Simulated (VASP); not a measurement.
# NiHg4 (Im-3m) in VASP: single point with PBEsol

Aim: the single point of NiHg4 with PBEsol.

Everything below comes from runs of VASP 6.6.1. Logs are shortened: lines on timing, memory, paths and dates and some standing lists are left out, and cuts for length are marked.

### Step 1. The cell of the first run

Symmetry: Im-3m, No. 229, cubic system. Conventional cell: a = 6.170 Å, b = 6.170 Å, c = 6.170 Å, α = 90.00°, β = 90.00°, γ = 90.00°. Ni (site symmetry m-3m) is surrounded by 8 Hg at 2.67 Å. Hg (site symmetry -3m) has 2 Ni at 2.67 Å as nearest neighbours.

The cell comes from a database or a generator and needn't be the stable form of this composition.

### Step 2. Single point, PBEsol

File INCAR:

```
  PREC = Accurate
  ENCUT = 520
  EDIFF = 1E-7
  ISMEAR = 0
  SIGMA = 0.1
  LREAL = F
  LASPH = T
  NELM = 100
  ALGO = Normal
  ISIF = 2
  LWAVE = F
  LCHARG = T
  GGA = PS
  LELF = T
  LVHAR = T
  NBANDS = 37
```

File KPOINTS:

```
Automatic mesh
0
Gamma
  8 8 8
```

File POSCAR:

```
NiHg4
1.0
   -3.0849309194      3.0849309194      3.0849309194
    3.0849309194     -3.0849309194      3.0849309194
    3.0849309194      3.0849309194     -3.0849309194
Ni Hg
1 4
Direct
    0.0000000000      0.0000000000      0.0000000000
    0.0000000000      0.0000000000      0.5000000000
    0.5000000000      0.0000000000      0.0000000000
    0.5000000000      0.5000000000      0.5000000000
    0.0000000000      0.5000000000      0.0000000000
```

Potentials or basis: VASP PAW PBE potentials, release 64 (Ni, Hg).

On the command line:

```console
$ cat potpaw_PBE.64/Ni/POTCAR potpaw_PBE.64/Hg/POTCAR > POTCAR
$ mpirun -np 1 vasp_std > vasp.out
```

OUTCAR:

```text
PREC = Accurate
   ENCUT = 520
   EDIFF = 1E-7
   ISMEAR = 0
   LREAL = F
   LASPH = T
   NELM = 100
   ISIF = 2
   GGA = PS

 ion  position               nearest neighbor table
   1  0.000  0.000  0.000-   2 2.67   3 2.67   4 2.67   5 2.67   2 2.67   5 2.67   3 2.67   4 2.67

   2  0.000  0.000  0.500-   1 2.67   1 2.67   4 3.08   5 3.08   3 3.08   5 3.08   3 3.08   4 3.08

   3  0.500  0.000  0.000-   1 2.67   1 2.67   4 3.08   5 3.08   4 3.08   2 3.08   2 3.08   5 3.08

   4  0.500  0.500  0.500-   1 2.67   1 2.67   3 3.08   5 3.08   3 3.08   5 3.08   2 3.08   2 3.08

   5  0.000  0.500  0.000-   1 2.67   1 2.67   3 3.08   4 3.08   2 3.08   2 3.08   4 3.08   3 3.08

  LATTYP: Found a body centered cubic cell.
 ALAT       =     6.1698618388

  Lattice vectors:

 A1 = (  -3.0849309194,   3.0849309194,   3.0849309194)
 A2 = (   3.0849309194,  -3.0849309194,   3.0849309194)
 A3 = (   3.0849309194,   3.0849309194,  -3.0849309194)

Analysis of symmetry for initial positions (statically):
=====================================================================
 Subroutine PRICEL returns:
 Original cell was already a primitive cell.

 Routine SETGRP: Setting up the symmetry group for a
 body centered cubic supercell.

 Subroutine GETGRP returns: Found 48 space group operations
 (whereof 48 operations were pure point group operations)
 out of a pool of 48 trial point group operations.

The static configuration has the point symmetry O_h .

Analysis of symmetry for dynamics (positions and initial velocities):
=====================================================================
 Subroutine PRICEL returns:
 Original cell was already a primitive cell.

 Routine SETGRP: Setting up the symmetry group for a
 body centered cubic supercell.

 Subroutine GETGRP returns: Found 48 space group operations
 (whereof 48 operations were pure point group operations)
 out of a pool of 48 trial point group operations.

The dynamic configuration has the point symmetry O_h .

 Subroutine INISYM returns: Found 48 space group operations
 (whereof 48 operations are pure point group operations),
 and found     1 'primitive' translations

----------------------------------------------------------------------------------------

                                     Primitive cell

  volume of cell :     117.4347

  direct lattice vectors                    reciprocal lattice vectors
    -3.084930919  3.084930919  3.084930919     0.000000000  0.162078184  0.162078184
     3.084930919 -3.084930919  3.084930919     0.162078184  0.000000000  0.162078184
     3.084930919  3.084930919 -3.084930919     0.162078184  0.162078184  0.000000000

  length of vectors
     5.343257090  5.343257090  5.343257090     0.229213165  0.229213165  0.229213165

  position of ions in fractional coordinates (direct lattice)
     0.000000000  0.000000000  0.000000000
     0.000000000  0.000000000  0.500000000
     0.500000000  0.000000000  0.000000000
     0.500000000  0.500000000  0.500000000
     0.000000000  0.500000000  0.000000000

  ion indices of the primitive-cell ions
   primitive index   ion index
                 1           1
                 2           2
                 3           3
                 4           4
                 5           5

----------------------------------------------------------------------------------------

 KPOINTS: Automatic mesh

Automatic generation of k-mesh.
 Grid dimensions read from file:
 generate k-points for:    8    8    8

 Generating k-lattice:

  Cartesian coordinates                     Fractional coordinates (reciprocal lattice)
     0.000000000  0.020259773  0.020259773     0.125000000  0.000000000  0.000000000
     0.020259773  0.000000000  0.020259773     0.000000000  0.125000000  0.000000000
     0.020259773  0.020259773  0.000000000     0.000000000  0.000000000  0.125000000

  Length of vectors
     0.028651646  0.028651646  0.028651646

  Shift w.r.t. Gamma in fractional coordinates (k-lattice)
     0.000000000  0.000000000  0.000000000

 Subroutine IBZKPT returns following result:
 ===========================================

 Found     29 irreducible k-points:

 Following reciprocal coordinates:
            Coordinates               Weight
  0.000000  0.000000  0.000000      1.000000
  0.125000  0.000000  0.000000     12.000000
  0.250000  0.000000  0.000000     12.000000
  0.375000  0.000000  0.000000     12.000000
  0.500000  0.000000  0.000000      6.000000
  0.125000  0.125000  0.000000     24.000000
[... 16 lines left out ...]
 -0.250000  0.250000  0.250000      6.000000
 -0.375000  0.375000  0.250000     24.000000
 [... further k-points ...]
   k-points           NKPTS =     29   k-points in BZ     NKDIM =     29   number of bands    NBANDS=     37
   number of dos      NEDOS =    301   number of ions     NIONS =      5
   total plane-waves  NPLWV =  64000
   dimension x,y,z NGX =    40 NGY =   40 NGZ =   40
   dimension x,y,z NGXF=    80 NGYF=   80 NGZF=   80
   ions per type =               1   4
   NGX,Y,Z   is equivalent  to a cutoff of  12.45, 12.45, 12.45 a.u.
   NGXF,Y,Z  is equivalent  to a cutoff of  24.89, 24.89, 24.89 a.u.
 SYSTEM =  unknown system
   PREC   = accura    normal or accurate (medium, high low for compatibility)
   ISTART =      0    job   : 0-new  1-cont  2-samecut
   ICHARG =      2    charge: 1-file 2-atom 10-const
   ISPIN  =      1    spin polarized calculation?
   LNONCOLLINEAR =      F non collinear calculations
   LSORBIT =      F    spin-orbit coupling
   LASPH  =      T    aspherical Exc in radial PAW
   ENCUT  =  520.0 eV  38.22 Ry    6.18 a.u.   9.93  9.93  9.93*2*pi/ulx,y,z
   NELM   =    100;   NELMIN=  2; NELMDL= -5     # of ELM steps
   EDIFF  = 0.1E-06   stopping-criterion for ELM
   LREAL  =      F    real-space projection
   EDIFFG = 0.1E-05   stopping-criterion for IOM
   NSW    =      0    number of steps for IOM
   IBRION =     -1    ionic relax: 0-MD 1-quasi-New 2-CG
   NFREE  =      0    steps in history (QN), initial steepest desc. (CG)
   ISIF   =      2    stress and relaxation
   ISYM   =      2    0-nonsym 1-usesym 2-fastsym
   POTIM  = 0.5000    time-step for ionic-motion
   TEBEG  =    0.0;   TEEND  =   0.0 temperature during run
   PSTRESS=    0.0 pullay stress
   NELECT =      58.0000    total number of electrons
   NUPDOWN=      -1.0000    fix difference up-down
   EMIN   =  10.00;   EMAX   =-10.00  energy-range for DOS
   EFERMI =   0.00;   METHOD = LEGACY
   ISMEAR =     0;   SIGMA  =   0.10  broadening in eV -4-tet -1-fermi 0-gaus
   EFERMI_NEDOS =   21; number of points for ismear=-14 and -15
   IALGO  =     38    algorithm
   IMIX   =      4    mixing-type and parameters
     AMIX     =   0.40;   BMIX     =  1.00
     AMIX_MAG =   1.60;   BMIX_MAG =  1.00
  volume/ion in A,a.u.               =      23.49       158.50
  Fermi-wavevector in a.u.,A,eV,Ry     =   1.294053  2.445406 22.783950  1.674573
  Thomas-Fermi vector in A             =   2.425660
   LORBIT       =      0    0 simple, 1 ext, 2 COOP (PROOUT), +10 PAW based schemes
   GGA     = PS    functional components
   LHFCALC =     F    Hartree Fock is set to
   AEXX    =    0.0000 exact exchange contribution
   IVDW    =     0    specifies the selected vdW correction
   LEPSILON=     F    determine dielectric tensor
   LRPA    =     F    only Hartree local field effects (RPA)
 non-spin polarized calculation
 Gauss-broadening in eV      SIGMA  =   0.10
  energy-cutoff  :      520.00
  volume of cell :      117.43
 maximum number of plane-waves:      3252
   NGX = 19   NGY = 19   NGZ = 19

 number of electron      58.0000011 magnetization

 Free energy of the ion-electron system (eV)
  ---------------------------------------------------
  ext. energy  EPLUGINS =         0.00000000
  ---------------------------------------------------
  free energy    TOTEN  =        -8.43656364 eV

  energy without entropy =       -8.43090241  energy(sigma->0) =       -8.43373303

 E-fermi :   2.5043     XC(G=0): -10.5795

 val. band max:        2.3874738378   @ k =   0.5000   0.5000   0.3750
 cond. band min:       2.5283059386   @ k =   0.0000   0.0000   0.0000
 fundamental gap:      0.1408321008
 Fermi energy:         2.5042551906

 k-point     1 :       0.0000    0.0000    0.0000
  band No.  band energies     occupation
      1      -6.4357      2.00000
      2      -5.4533      2.00000
      3      -5.4533      2.00000
      4      -5.2579      2.00000
      5      -5.1529      2.00000
      6      -5.1529      2.00000
[... 29 lines left out ...]
     36       7.5922      0.00000
     37       9.3348      0.00000

 k-point     2 :       0.1250    0.0000    0.0000
  band No.  band energies     occupation
      1      -6.3165      2.00000
      2      -5.4200      2.00000
      3      -5.3920      2.00000
      4      -5.1857      2.00000
      5      -5.1112      2.00000
      6      -5.0999      2.00000
[... 29 lines left out ...]
     36       7.9825      0.00000
     37       9.5731      0.00000

 k-point     3 :       0.2500    0.0000    0.0000
  band No.  band energies     occupation
      1      -6.0007      2.00000
      2      -5.3285      2.00000
      3      -5.2116      2.00000
      4      -5.1344      2.00000
      5      -4.9930      2.00000
      6      -4.9908      2.00000
[... 29 lines left out ...]
     36       8.9664      0.00000
     37       9.2621      0.00000

 k-point     4 :       0.3750    0.0000    0.0000
  band No.  band energies     occupation
      1      -5.6499      2.00000
      2      -5.2186      2.00000
      3      -5.1549      2.00000
      4      -4.9298      2.00000
      5      -4.7996      2.00000
      6      -4.7558      2.00000
[... 29 lines left out ...]
     36       8.1472      0.00000
     37       8.4159      0.00000
[... 683 lines left out ...]
      1      -5.1209      2.00000
      2      -4.5515      2.00000
      3      -4.5515      2.00000
      4      -4.5515      2.00000
      5      -4.5092      2.00000
      6      -4.5092      2.00000
[... 29 lines left out ...]
     36       8.3471      0.00000
     37       8.5070      0.00000

 k-point    23 :      -0.2500    0.2500    0.2500
  band No.  band energies     occupation
      1      -5.7529      2.00000
      2      -5.3346      2.00000
      3      -5.1646      2.00000
      4      -5.1646      2.00000
      5      -5.0868      2.00000
      6      -4.9041      2.00000
[... 29 lines left out ...]
     36       9.2081      0.00000
     37       9.2081      0.00000

 k-point    24 :      -0.3750    0.3750    0.2500
  band No.  band energies     occupation
      1      -5.5223      2.00000
      2      -5.2613      2.00000
      3      -5.2069      2.00000
      4      -5.1311      2.00000
      5      -4.9879      2.00000
      6      -4.8512      2.00000
[... 29 lines left out ...]
     36      10.5783      0.00000
     37      10.6665      0.00000

 [... further k-points ...]
[... 5 lines left out ...]
  --------------------------------------------------------------------------------------
  -------------------------------------------------------------------------------------
  Total       -3.0304731     -3.0304731     -3.0304731      0.0000000     -0.0000000     -0.0000000
  in kB      -41.3451614    -41.3451614    -41.3451614      0.0000000     -0.0000000     -0.0000000
  external PRESSURE =     -41.3451614 kB  Pullay stress =       0.0000000 kB

 VOLUME and BASIS-vectors are now :
 -----------------------------------------------------------------------------
  energy-cutoff  :      520.00
  volume of cell :      117.43
      direct lattice vectors                 reciprocal lattice vectors
    -3.084930919  3.084930919  3.084930919     0.000000000  0.162078184  0.162078184
     3.084930919 -3.084930919  3.084930919     0.162078184  0.000000000  0.162078184
     3.084930919  3.084930919 -3.084930919     0.162078184  0.162078184  0.000000000

 POSITION                                       TOTAL-FORCE (eV/Angst)
 -----------------------------------------------------------------------------------
      0.00000      0.00000      0.00000         0.000000      0.000000      0.000000
      1.54247      1.54247     -1.54247         0.000000      0.000000     -0.000000
     -1.54247      1.54247      1.54247         0.000000     -0.000000     -0.000000
      1.54247      1.54247      1.54247        -0.000000     -0.000000      0.000000
      1.54247     -1.54247      1.54247        -0.000000     -0.000000     -0.000000
 -----------------------------------------------------------------------------------
    total drift:                                0.000000     -0.000000      0.000000

  FREE ENERGIE OF THE ION-ELECTRON SYSTEM (eV)
  ---------------------------------------------------
  free  energy   TOTEN  =        -8.4365636412 eV

  energy  without entropy=       -8.4309024129  energy(sigma->0) =       -8.43373303
```

It took 95 s on 1 thread of Intel Xeon Platinum 8375C at 2.90GHz (Ice Lake), shared host; peak memory 0.3 GiB.

Results:

```
Free energy            : -8.4366 eV
Pressure               : -4.1 GPa
Band gap on the k mesh : none (metal or under the smearing width)
```

Levels at points of the mesh, in eV from the Fermi level:
| k point | band 26 | band 27 | band 28 | band 29 | band 30 | band 31 | band 32 | band 33 |
| --- | --- | --- | --- | --- | --- | --- | --- | --- |
| (0.00, 0.00, 0.00) | -1.11 | 0.02 | 0.02 | 0.02 | 1.02 | 1.02 | 1.02 | 1.29 |
| (0.50, 0.00, 0.00) | -1.57 | -1.27 | -1.25 | 0.10 | 0.25 | 0.97 | 3.64 | 4.52 |
| (0.50, 0.50, 0.50) | -2.45 | -1.78 | -1.78 | -1.78 | -0.46 | -0.46 | 3.43 | 4.66 |

Caveat: the PAW data sets were made with another functional, which shifts forces and pressure a little.
